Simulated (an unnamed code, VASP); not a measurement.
# Cross-check of CaF2 (Fluorite) between VASP and the unnamed code

Wanted: the spread between two codes on one cell, functional and k mesh. The cell is taken from a series of VASP runs on this material, whose earlier steps may have relaxed, scaled or displaced it; both programs get it as it stands.

Program: the unnamed code. Level of theory: plane waves, with VASP 6.6.1 beside it; relaxation of cell and atoms at LDA and zone-centre phonons at PBEsol. Results are calculated unless marked as measured.

## 1. Set-up

Symmetry: Fm-3m, No. 225, cubic system. The conventional cell has a = 5.337 Å, b = 5.337 Å, c = 5.337 Å, α = 90.00°, β = 90.00°, γ = 90.00°. Ca has 8 F at 2.31 Å nearest. Nearest to F lie 4 Ca at 2.31 Å. Farther neighbours and most contacts between anions are not listed.

## 2. The unnamed code: relaxation of cell and atoms, LDA

The unnamed code runs on its default PAW (the set named soft_2) files.

The relaxed volume is the usual yardstick between codes: its relative difference is about their pressure difference at one cell divided by the bulk modulus.

Contents of input.yaml:

```yaml
crystal:
  lattice:
    - [0.0, 2.6685766501, 2.6685766501]
    - [2.6685766501, 0.0, 2.6685766501]
    - [2.6685766501, 2.6685766501, 0.0]
  atoms:
    - { symbol: Ca, position: [0.0, 0.0, 0.0] }
    - { symbol: F, position: [0.75, 0.75, 0.75] }
    - { symbol: F, position: [0.25, 0.25, 0.25] }
hamiltonian:
  xc: lda
  pseudopotentials: { kind: paw }
kpoints:
  mp_grid: { grid: [8, 8, 8] }
scf:
  occupations: { method: gaussian, width: 0.03 }
relax:
  f_tol: 0.01
  max_steps: 60
  cell: { stress_tol: 0.05 }
output:
  forces: true
  stress: true
```

Started as:

```console
$ dft run input.yaml --threads 4 --pin off --max-ram 9216MiB --backend cpu --events-out ev --progress --plain --runs-dir out
```

Numbers of over 12 decimals in the logs are rounded to 6 here.

Output:

```text
Engine: dft, aarch64-unknown-linux-gnu
Pseudopotentials: kind: paw
Pseudopotential: Ca, paw, valence charge 10, recommended cutoff 420 eV (normal), Ca.paw
Pseudopotential: F, paw, valence charge 7, recommended cutoff 420 eV (normal), F.paw
Functional definition: SPW92
  exchange = slater_x
  correlation = pw_c
Crystal: 3 atoms, lattice volume = 38.007 Å³
Basis set: ecut = 420 eV, 725 PW (Γ)
Bands: 16, of which v1, the nominal top of the filled ones, is band 12 counted from 1 (11 counted from 0)
Symmetry: 48 space group operations
Space group: Fm-3m (ITA 225), of the structure as read, at distance tolerance 3.4e-5 Å
k-points: 29 of 512
Non-local potential: Ca, projectors of the file, l = 0: 3, l = 1: 2, l = 2: 2
Non-local potential: F, projectors of the file, l = 0: 2, l = 1: 2, l = 2: 1
PAW form: soft (Blöchl's): semilocal exchange-correlation on the pseudo side does not see the compensation charge
PAW frozen core: Ca, regenerated for the run's functional, and the local potential with it (the file was generated under x = pbe(κ = 0.804, μ = 0.219515), c = pbe(β = 0.066725))
PAW frozen core: F, regenerated for the run's functional, and the local potential with it (the file was generated under x = pbe(κ = 0.804, μ = 0.219515), c = pbe(β = 0.066725))
PAW one-centre angular grid: Ca, 110 points (default); XC on 64 Gauss nodes
PAW one-centre angular grid: F, 110 points (default); XC on 64 Gauss nodes
Initial density: superposition of atomic densities (neutral atoms: chi_scale 0, normalization atom), corrected by the library's trained network
Initial wavefunctions: pseudopotential atomic-orbital guess
Functional: x = slater, c = lda
SCF iter   1: F=—  HF=-3366.688054 eV  |F-HF|=—  |Δ(HF+E_count)|=         —  Δρ=1.96e-2  dr2=1.04e-1  ethr=1.77e-3  ⟨swp⟩=6.6  Hψ=2857  notcnv=0
preconditioner: auto → none  [insulator: Δε(μ)=7.067 eV  Ē_g=18.350 eV  σ=0.030 eV  W_gap=1.00  n_scr=14 (ndim 8)  ℏωp=28.3 eV  f_vac=0.104  D(μ)=0.00/eV (n_scr^D=0)  ε∞_Penn≈3.4]
SCF iter   2: F=—  HF=-3366.661640 eV  |F-HF|=—  |Δ(HF+E_count)|=   2.64e-2  Δρ=1.03e-2  dr2=1.90e-2  ethr=4.33e-4  ⟨swp⟩=2.0  Hψ=1100  notcnv=0
SCF iter   3: F=—  HF=-3366.655512 eV  |F-HF|=—  |Δ(HF+E_count)|=   6.13e-3  Δρ=2.03e-3  dr2=7.93e-4  ethr=7.90e-5  ⟨swp⟩=2.0  Hψ=782  notcnv=0
SCF iter   4: F=—  HF=-3366.655273 eV  |F-HF|=—  |Δ(HF+E_count)|=   2.39e-4  Δρ=4.76e-4  dr2=2.32e-5  ethr=3.31e-6  ⟨swp⟩=2.4  Hψ=791  notcnv=0
SCF iter   5: F=—  HF=-3366.655268 eV  |F-HF|=—  |Δ(HF+E_count)|=   5.83e-6  Δρ=3.30e-5  dr2=1.65e-7  ethr=9.68e-8  ⟨swp⟩=2.4  Hψ=743  notcnv=0
SCF iter   6: F=-3366.655268 eV  HF=-3366.655268 eV  |F-HF|=2.33e-9  |Δ(HF+E_count)|=   7.80e-9  Δρ=3.40e-6  dr2=2.98e-9  ethr=4.17e-10  ⟨swp⟩=4.0  Hψ=1504  notcnv=0
SCF 1 converged in 6 iterations: F = -3366.655268 eV  dr2 = 2.98e-9
  greatest PAW one-centre occupation: 0.996 electrons in one spin orbital (limit 2), on the Ca atom at site 0 (counted from 0), in its partial waves of l = 0
relax step   1: F+E_penalty+E_count = -3366.65526754 eV  Δ(F+E_penalty+E_count) = +0.000e0 eV  max|allowed force component| = 5.397e-18 eV/Å  Δτ_max = 0.0000 Å  P = -0.632 GPa  Ω = 38.007 Å³  (6 SCF iters, dr2 threshold 1.00e-7 eV, accepted)
[...]
relax step   2: F+E_penalty+E_count = -3366.65671500 eV  Δ(F+E_penalty+E_count) = -1.447e-3 eV  max|allowed force component| = 4.356e-17 eV/Å  Δτ_max = 0.0000 Å  P = -0.096 GPa  Ω = 37.822 Å³  energy of the carried Pulay correction = +1.026e-3 eV  (4 SCF iters, dr2 threshold 3.00e-7 eV, accepted)
[...]
relax step   3: F+E_penalty+E_count = -3366.65690822 eV  Δ(F+E_penalty+E_count) = -1.932e-4 eV  max|allowed force component| = 5.243e-17 eV/Å  Δτ_max = 0.0000 Å  P = +0.001 GPa  Ω = 37.789 Å³  energy of the carried Pulay correction = +1.209e-3 eV  (4 SCF iters, dr2 threshold 2.31e-8 eV, accepted)
[...]
relax step   4: F+E_penalty+E_count = -3366.65596433 eV  Δ(F+E_penalty+E_count) = +9.439e-4 eV  max|allowed force component| = 4.472e-17 eV/Å  Δτ_max = 0.0000 Å  P = -0.057 GPa  Ω = 37.789 Å³  stress off target by 5.68e-2 GPa  SCF on the basis re-selected at this cell (its energy is not comparable with the rows above)  (5 SCF iters)
[...]
relax step   5: F+E_penalty+E_count = -3366.65607320 eV  Δ(F+E_penalty+E_count) = -1.089e-4 eV  max|allowed force component| = 3.161e-17 eV/Å  Δτ_max = 0.0000 Å  P = -0.003 GPa  Ω = 37.770 Å³  energy of the carried Pulay correction = +1.053e-4 eV  (4 SCF iters, dr2 threshold 8.07e-9 eV, accepted)
[...]
relax step   6: F+E_penalty+E_count = -3366.65607320 eV  Δ(F+E_penalty+E_count) = -2.333e-10 eV  max|allowed force component| = 2.776e-17 eV/Å  Δτ_max = 0.0000 Å  P = -0.005 GPa  Ω = 37.770 Å³  stress off target by 4.89e-3 GPa  SCF on the basis re-selected at this cell (its energy is not comparable with the rows above)  (5 SCF iters)
basis re-selected at this cell: Δ(F+E_penalty+E_count) = -2.333e-10 eV, ΔP = -0.002 GPa vs the last step (what re-selecting the basis moved, of the pressure what is left beyond the Pulay correction that the steps carried, after the strain that the cell walked since its last selection, with what the two solves' SCF thresholds leave and, on support functions, any second-order correction that the steps lacked; it is no  [...]
SCF converged after 5 iterations
Free energy (F): -3366.656073 eV
Harris-Foulkes:  -3366.656073 eV  (|F-HF|=5.91e-12)
Internal energy: -3366.656073 eV  (E = F + TS)
E sigma→0 (E₀):  -3366.656073 eV
Fermi energy:    7.344756 eV
--- Per-component energies (eV) ---
  E_band       = -173.912696
  E_kinetic    = 691.832982
  E_local      = -1725.574244  (includes V_loc(G=0)·N_el)
  E_nonlocal   = 218.438304
  E_hartree    = 608.371767
  E_xc         = -293.504407
  E_vxc        = -374.962430  (∫ρ·V_xc dr)
  E_paw        = -1191.637582  (= ΣΔE_a)
  E_vpaw       = -200.394962  (= ΣTr[D̂ρ^β])
  E_aug_tail   = 0.004083  (compensation charges beyond the density's cutoff)
  E_ewald      = -1675.096645
  E_core_change = 0.509669  (= ΣΔE_core)
  E_smearing   = -0.000000  (= −TS)
  E_closure    = 0.000000  (closes the sum)
  Σ components = -3366.656073   (vs F -3366.656073, Δ=0.00e0)
--- Forces (eV/Å), atoms counted from 1 ---
  atom   1  Ca     0.00000000     0.00000000     0.00000000
  atom   2  F      0.00000000     0.00000000     0.00000000
  atom   3  F     -0.00000000    -0.00000000    -0.00000000
  max |Σ_I F_I| component: 1.39e-17 eV/Å
--- Stress (GPa, compression-positive) ---
       -0.004894      -0.000000      -0.000000
       -0.000000      -0.004894      -0.000000
       -0.000000      -0.000000      -0.004894
  P = ⅓ Tr σ = -0.0049 GPa (-0.049 kbar)
--- Relaxed structure (4 steps of the walk, 4 accepted, 2 SCFs on fresh bases) ---
  F+E_penalty+E_count = -3366.65607320 eV   max|allowed force component| = 2.776e-17 eV/Å   (the final SCF, on the basis selected at the relaxed cell)
  cell:  # Å, volume = 37.7699 Å³
    - [0, 2.663004, 2.663004]
    - [2.663004, 0, 2.663004]
    - [2.663004, 2.663004, 0]
  atoms:
    - { symbol: Ca, position: [0, 0, 0] }
    - { symbol: F, position: [0.750000, 0.750000, 0.750000] }
    - { symbol: F, position: [0.25, 0.25, 0.25] }
```

The job ended after 2.3 s (4 threads of Arm Neoverse V1, shared host; peak memory 0.29 GiB).

## 3. VASP: relaxation of cell and atoms, LDA

The same cell, functional (in two slightly different forms), mesh and smearing now go to VASP, with its own data sets and cutoff.

Lines of VASP's logs that name or quote its potential files are left out.

Contents of INCAR:

```
SYSTEM = CaF2
PREC = Accurate
ENCUT = 520
EDIFF = 1E-07
NELM = 100
ISMEAR = 0
SIGMA = 0.03
LREAL = .FALSE.
ALGO = Normal
GGA = CA
NBANDS = 18
LORBIT = 11
LWAVE = .FALSE.
LCHARG = .FALSE.
KPAR = 2
IBRION = 2
NSW = 50
ISIF = 3
EDIFFG = -0.002
```

Contents of POSCAR:

```
CaF2
1.0
    0.0000000000      2.6685766501      2.6685766501
    2.6685766501      0.0000000000      2.6685766501
    2.6685766501      2.6685766501      0.0000000000
Ca F
1 2
Direct
    0.0000000000      0.0000000000      0.0000000000
    0.7500000000      0.7500000000      0.7500000000
    0.2500000000      0.2500000000      0.2500000000
```

Contents of KPOINTS:

```
Automatic mesh
0
Gamma
8 8 8
0 0 0
```

The projector-augmented-wave data sets are Ca_sv and F (LDA family, release 64).

Started as:

```console
$ mpirun -np 2 vasp_std
```

Output:

```text
[banner, memory and clock lines left out]
running    2 mpi-ranks, on    1 nodes
 distrk:  each k-point on    1 cores,    2 groups
 distr:  one band on    1 cores,    1 groups

 POSCAR found type information on POSCAR CaF
 POSCAR found :  2 types and       3 ions
 LDA part: xc-table for (Slater(with rela. corr.)+CA(PZ))
 , standard interpolation
 POSCAR, INCAR and KPOINTS ok, starting setup
 FFT: planning ... GRIDC
 FFT: planning ... GRID_SOFT
 FFT: planning ... GRID
 WAVECAR not read
 entering main loop
       N       E                     dE             d eps       ncg     rms          rms(c)
DAV:   1     0.218374828174E+03    0.21837E+03   -0.13787E+04  1044   0.137E+03
DAV:   2    -0.950956078764E+01   -0.22788E+03   -0.22236E+03  1280   0.373E+02
DAV:   3    -0.199258480854E+02   -0.10416E+02   -0.10382E+02  1130   0.843E+01
DAV:   4    -0.202848810370E+02   -0.35903E+00   -0.35870E+00  1720   0.121E+01
DAV:   5    -0.202875502698E+02   -0.26692E-02   -0.26692E-02  1162   0.116E+00    0.770E+00
DAV:   6    -0.190689494991E+02    0.12186E+01   -0.53186E+00  1074   0.164E+01    0.303E+00
DAV:   7    -0.190270193715E+02    0.41930E-01   -0.15580E-01  1222   0.373E+00    0.165E+00
DAV:   8    -0.190067815701E+02    0.20238E-01   -0.30832E-02  1284   0.195E+00    0.169E-01
DAV:   9    -0.190071993592E+02   -0.41779E-03   -0.42646E-03  1406   0.506E-01    0.112E-01
DAV:  10    -0.190073422127E+02   -0.14285E-03   -0.40274E-04  1174   0.170E-01    0.215E-02
DAV:  11    -0.190073483374E+02   -0.61248E-05   -0.24833E-05  1192   0.520E-02    0.973E-03
DAV:  12    -0.190073475540E+02    0.78343E-06   -0.90759E-06  1654   0.281E-02    0.313E-03
DAV:  13    -0.190073476424E+02   -0.88360E-07   -0.10381E-06  1156   0.106E-02    0.192E-03
DAV:  14    -0.190073475841E+02    0.58297E-07   -0.30478E-07  1060   0.408E-03
   1 F= -.19007348E+02 E0= -.19007348E+02  d E =-.190073E+02
 curvature:   0.00 expect dE= 0.000E+00 dE for cont linesearch  0.000E+00
 trial: gam= 0.00000 g(F)=  0.793E-46 g(S)=  0.156E-05 ort = 0.000E+00 (trialstep = 0.100E+01)
 search vector abs. value=  0.156E-05
 reached required accuracy - stopping structural energy minimisation
```

Parts of OUTCAR (step 3):

```text
ion  position               nearest neighbor table
   1  0.000  0.000  0.000-   2 2.31   2 2.31   2 2.31   3 2.31   3 2.31   3 2.31   3 2.31   2 2.31

  LATTYP: Found a face centered cubic cell.
 ALAT       =     5.3371533002

 Subroutine GETGRP returns: Found 48 space group operations
 (whereof 48 operations were pure point group operations)

The static configuration has the point symmetry O_h .

 Found     29 irreducible k-points:

   k-points           NKPTS =     29   k-points in BZ     NKDIM =     29   number of bands    NBANDS=     18

   dimension x,y,z NGX =    28 NGY =   28 NGZ =   28
   dimension x,y,z NGXF=    56 NGYF=   56 NGZF=   56

   ENCUT  =  520.0 eV  38.22 Ry    6.18 a.u.   7.02  7.02  7.02*2*pi/ulx,y,z

   NELECT =      24.0000    total number of electrons

 k-points in reciprocal lattice and weights: Automatic mesh
   0.00000000  0.00000000  0.00000000       0.002
   0.12500000  0.00000000  0.00000000       0.016
   0.25000000  0.00000000  0.00000000       0.016
   0.37500000  0.00000000  0.00000000       0.016
   0.50000000  0.00000000  0.00000000       0.008
   0.12500000  0.12500000  0.00000000       0.012
   0.25000000  0.12500000  0.00000000       0.047
   0.37500000  0.12500000  0.00000000       0.047
   0.50000000  0.12500000  0.00000000       0.047
[...]
-0.37500000  0.50000000  0.12500000       0.023
  -0.25000000  0.50000000  0.25000000       0.012

 average (electrostatic) potential at core
       1 -44.9587       2 -76.5042       3 -76.5042

 E-fermi :  -0.7300

 k-point     1 :       0.0000    0.0000    0.0000
  band No.  band energies     occupation
    ...
      8      -3.3700      2.00000
      9      -3.3700      2.00000
     10      -1.2371      2.00000
     11      -1.2371      2.00000
     12      -1.2371      2.00000
     13       6.3513      0.00000
     14       8.3170      0.00000
     15       8.3170      0.00000
     16      10.7838      0.00000
     17      10.7838      0.00000
    ...

 k-point     2 :       0.1250    0.0000    0.0000
  band No.  band energies     occupation
    ...
      8      -3.2885      2.00000
      9      -3.2130      2.00000
     10      -1.4422      2.00000
     11      -1.3183      2.00000
     12      -1.3183      2.00000
     13       6.7694      0.00000
     14       8.3586      0.00000
     15       8.3586      0.00000
     16      10.6115      0.00000
     17      10.7333      0.00000
    ...

 k-point     3 :       0.2500    0.0000    0.0000
  band No.  band energies     occupation
    ...
      8      -3.0775      2.00000
      9      -2.8432      2.00000
     10      -1.8680      2.00000
     11      -1.5208      2.00000
     12      -1.5208      2.00000
     13       7.6928      0.00000
     14       8.4552      0.00000
     15       8.4552      0.00000
     16      10.3295      0.00000
     17      10.6139      0.00000
    ...

  Total       -0.0056794     -0.0056794     -0.0056794      0.0000000      0.0000000      0.0000000
  in kB       -0.2394120     -0.2394120     -0.2394120      0.0000000      0.0000000      0.0000000
  external PRESSURE =      -0.2394120 kB  Pullay stress =       0.0000000 kB

  energy-cutoff  :      520.00
  volume of cell :       38.01
      direct lattice vectors                 reciprocal lattice vectors
     0.000000000  2.668576650  2.668576650    -0.187365800  0.187365800  0.187365800
     2.668576650  0.000000000  2.668576650     0.187365800 -0.187365800  0.187365800
     2.668576650  2.668576650  0.000000000     0.187365800  0.187365800 -0.187365800

 POSITION                                       TOTAL-FORCE (eV/Angst)
 -----------------------------------------------------------------------------------
      0.00000      0.00000      0.00000         0.000000     -0.000000      0.000000
      4.00286      4.00286      4.00286         0.000000      0.000000      0.000000
      1.33429      1.33429      1.33429        -0.000000     -0.000000     -0.000000
 -----------------------------------------------------------------------------------
    total drift:                                0.000000      0.000000      0.000000

  FREE ENERGIE OF THE ION-ELECTRON SYSTEM (eV)
  ---------------------------------------------------
  free  energy   TOTEN  =       -19.0073475841 eV

  energy  without entropy=      -19.0073475841  energy(sigma->0) =      -19.00734758

 reached required accuracy - stopping structural energy minimisation

 total charge
# of ion       s       p       d       tot
------------------------------------------
    1        2.026   5.873   0.258   8.158
    2        1.725   4.376   0.000   6.101
    3        1.725   4.376   0.000   6.101
--------------------------------------------------
tot          5.477  14.625   0.258  20.360

[... 3 further parts left out ...]
```

CONTCAR:

```
CaF2
   1.00000000000000
     0.0000000000000000    2.6685766500999999    2.6685766500999999
     2.6685766500999999    0.0000000000000000    2.6685766500999999
     2.6685766500999999    2.6685766500999999    0.0000000000000000
  Ca              F
     1     2
Direct
     0.0000000000000000    0.0000000000000000    0.0000000000000000
     0.7500000000000000    0.7500000000000000    0.7500000000000000
     0.2500000000000000    0.2500000000000000    0.2500000000000000
```

The run keeps the 48 symmetry operations of its start, so it cannot find a distortion of lower symmetry.

## 4. Differences

Known differences besides the potentials themselves: the two LDA forms differ slightly; both relaxations stop at a tolerance, which leaves soft axes loose, and VASP keeps its plane-wave basis; the cutoff is 420 eV in the unnamed code and 520 eV in VASP; VASP's log shows a relativistic correction to its local exchange, the unnamed code's none; the unnamed code adds a Pulay correction to the stress that steers its cell, VASP none. Total energies have different zeros and are not compared.

Both answers:

| quantity | unnamed code | VASP | difference |
| --- | --- | --- | --- |
| volume (Å³) | 37.77 | 38.01 | -0.63 % |
| edge a after relaxation, in the typed setting (Å) | 3.766 | 3.774 | -0.21 % |

The walks stopped with 0.00 GPa left in the unnamed code and -0.02 GPa in VASP; each walk ends within a tolerance, so the volume difference is uncertain by about these residues over the bulk modulus, most in soft cells.

(Part 1 of 2 ends here.)

[Lines on the potential files, build, host, timing and source positions are cut from VASP's logs without a mark.]

[Logs are printed without paths, hosts, clocks, repeated set-up lines and the standing remarks that a program may print on its own settings, such as how far it seeks lower states.]

[Hosts, paths, dates, database ids (printed as entryN), source tags and the programs' standing remarks are cut or masked in the printed files.]
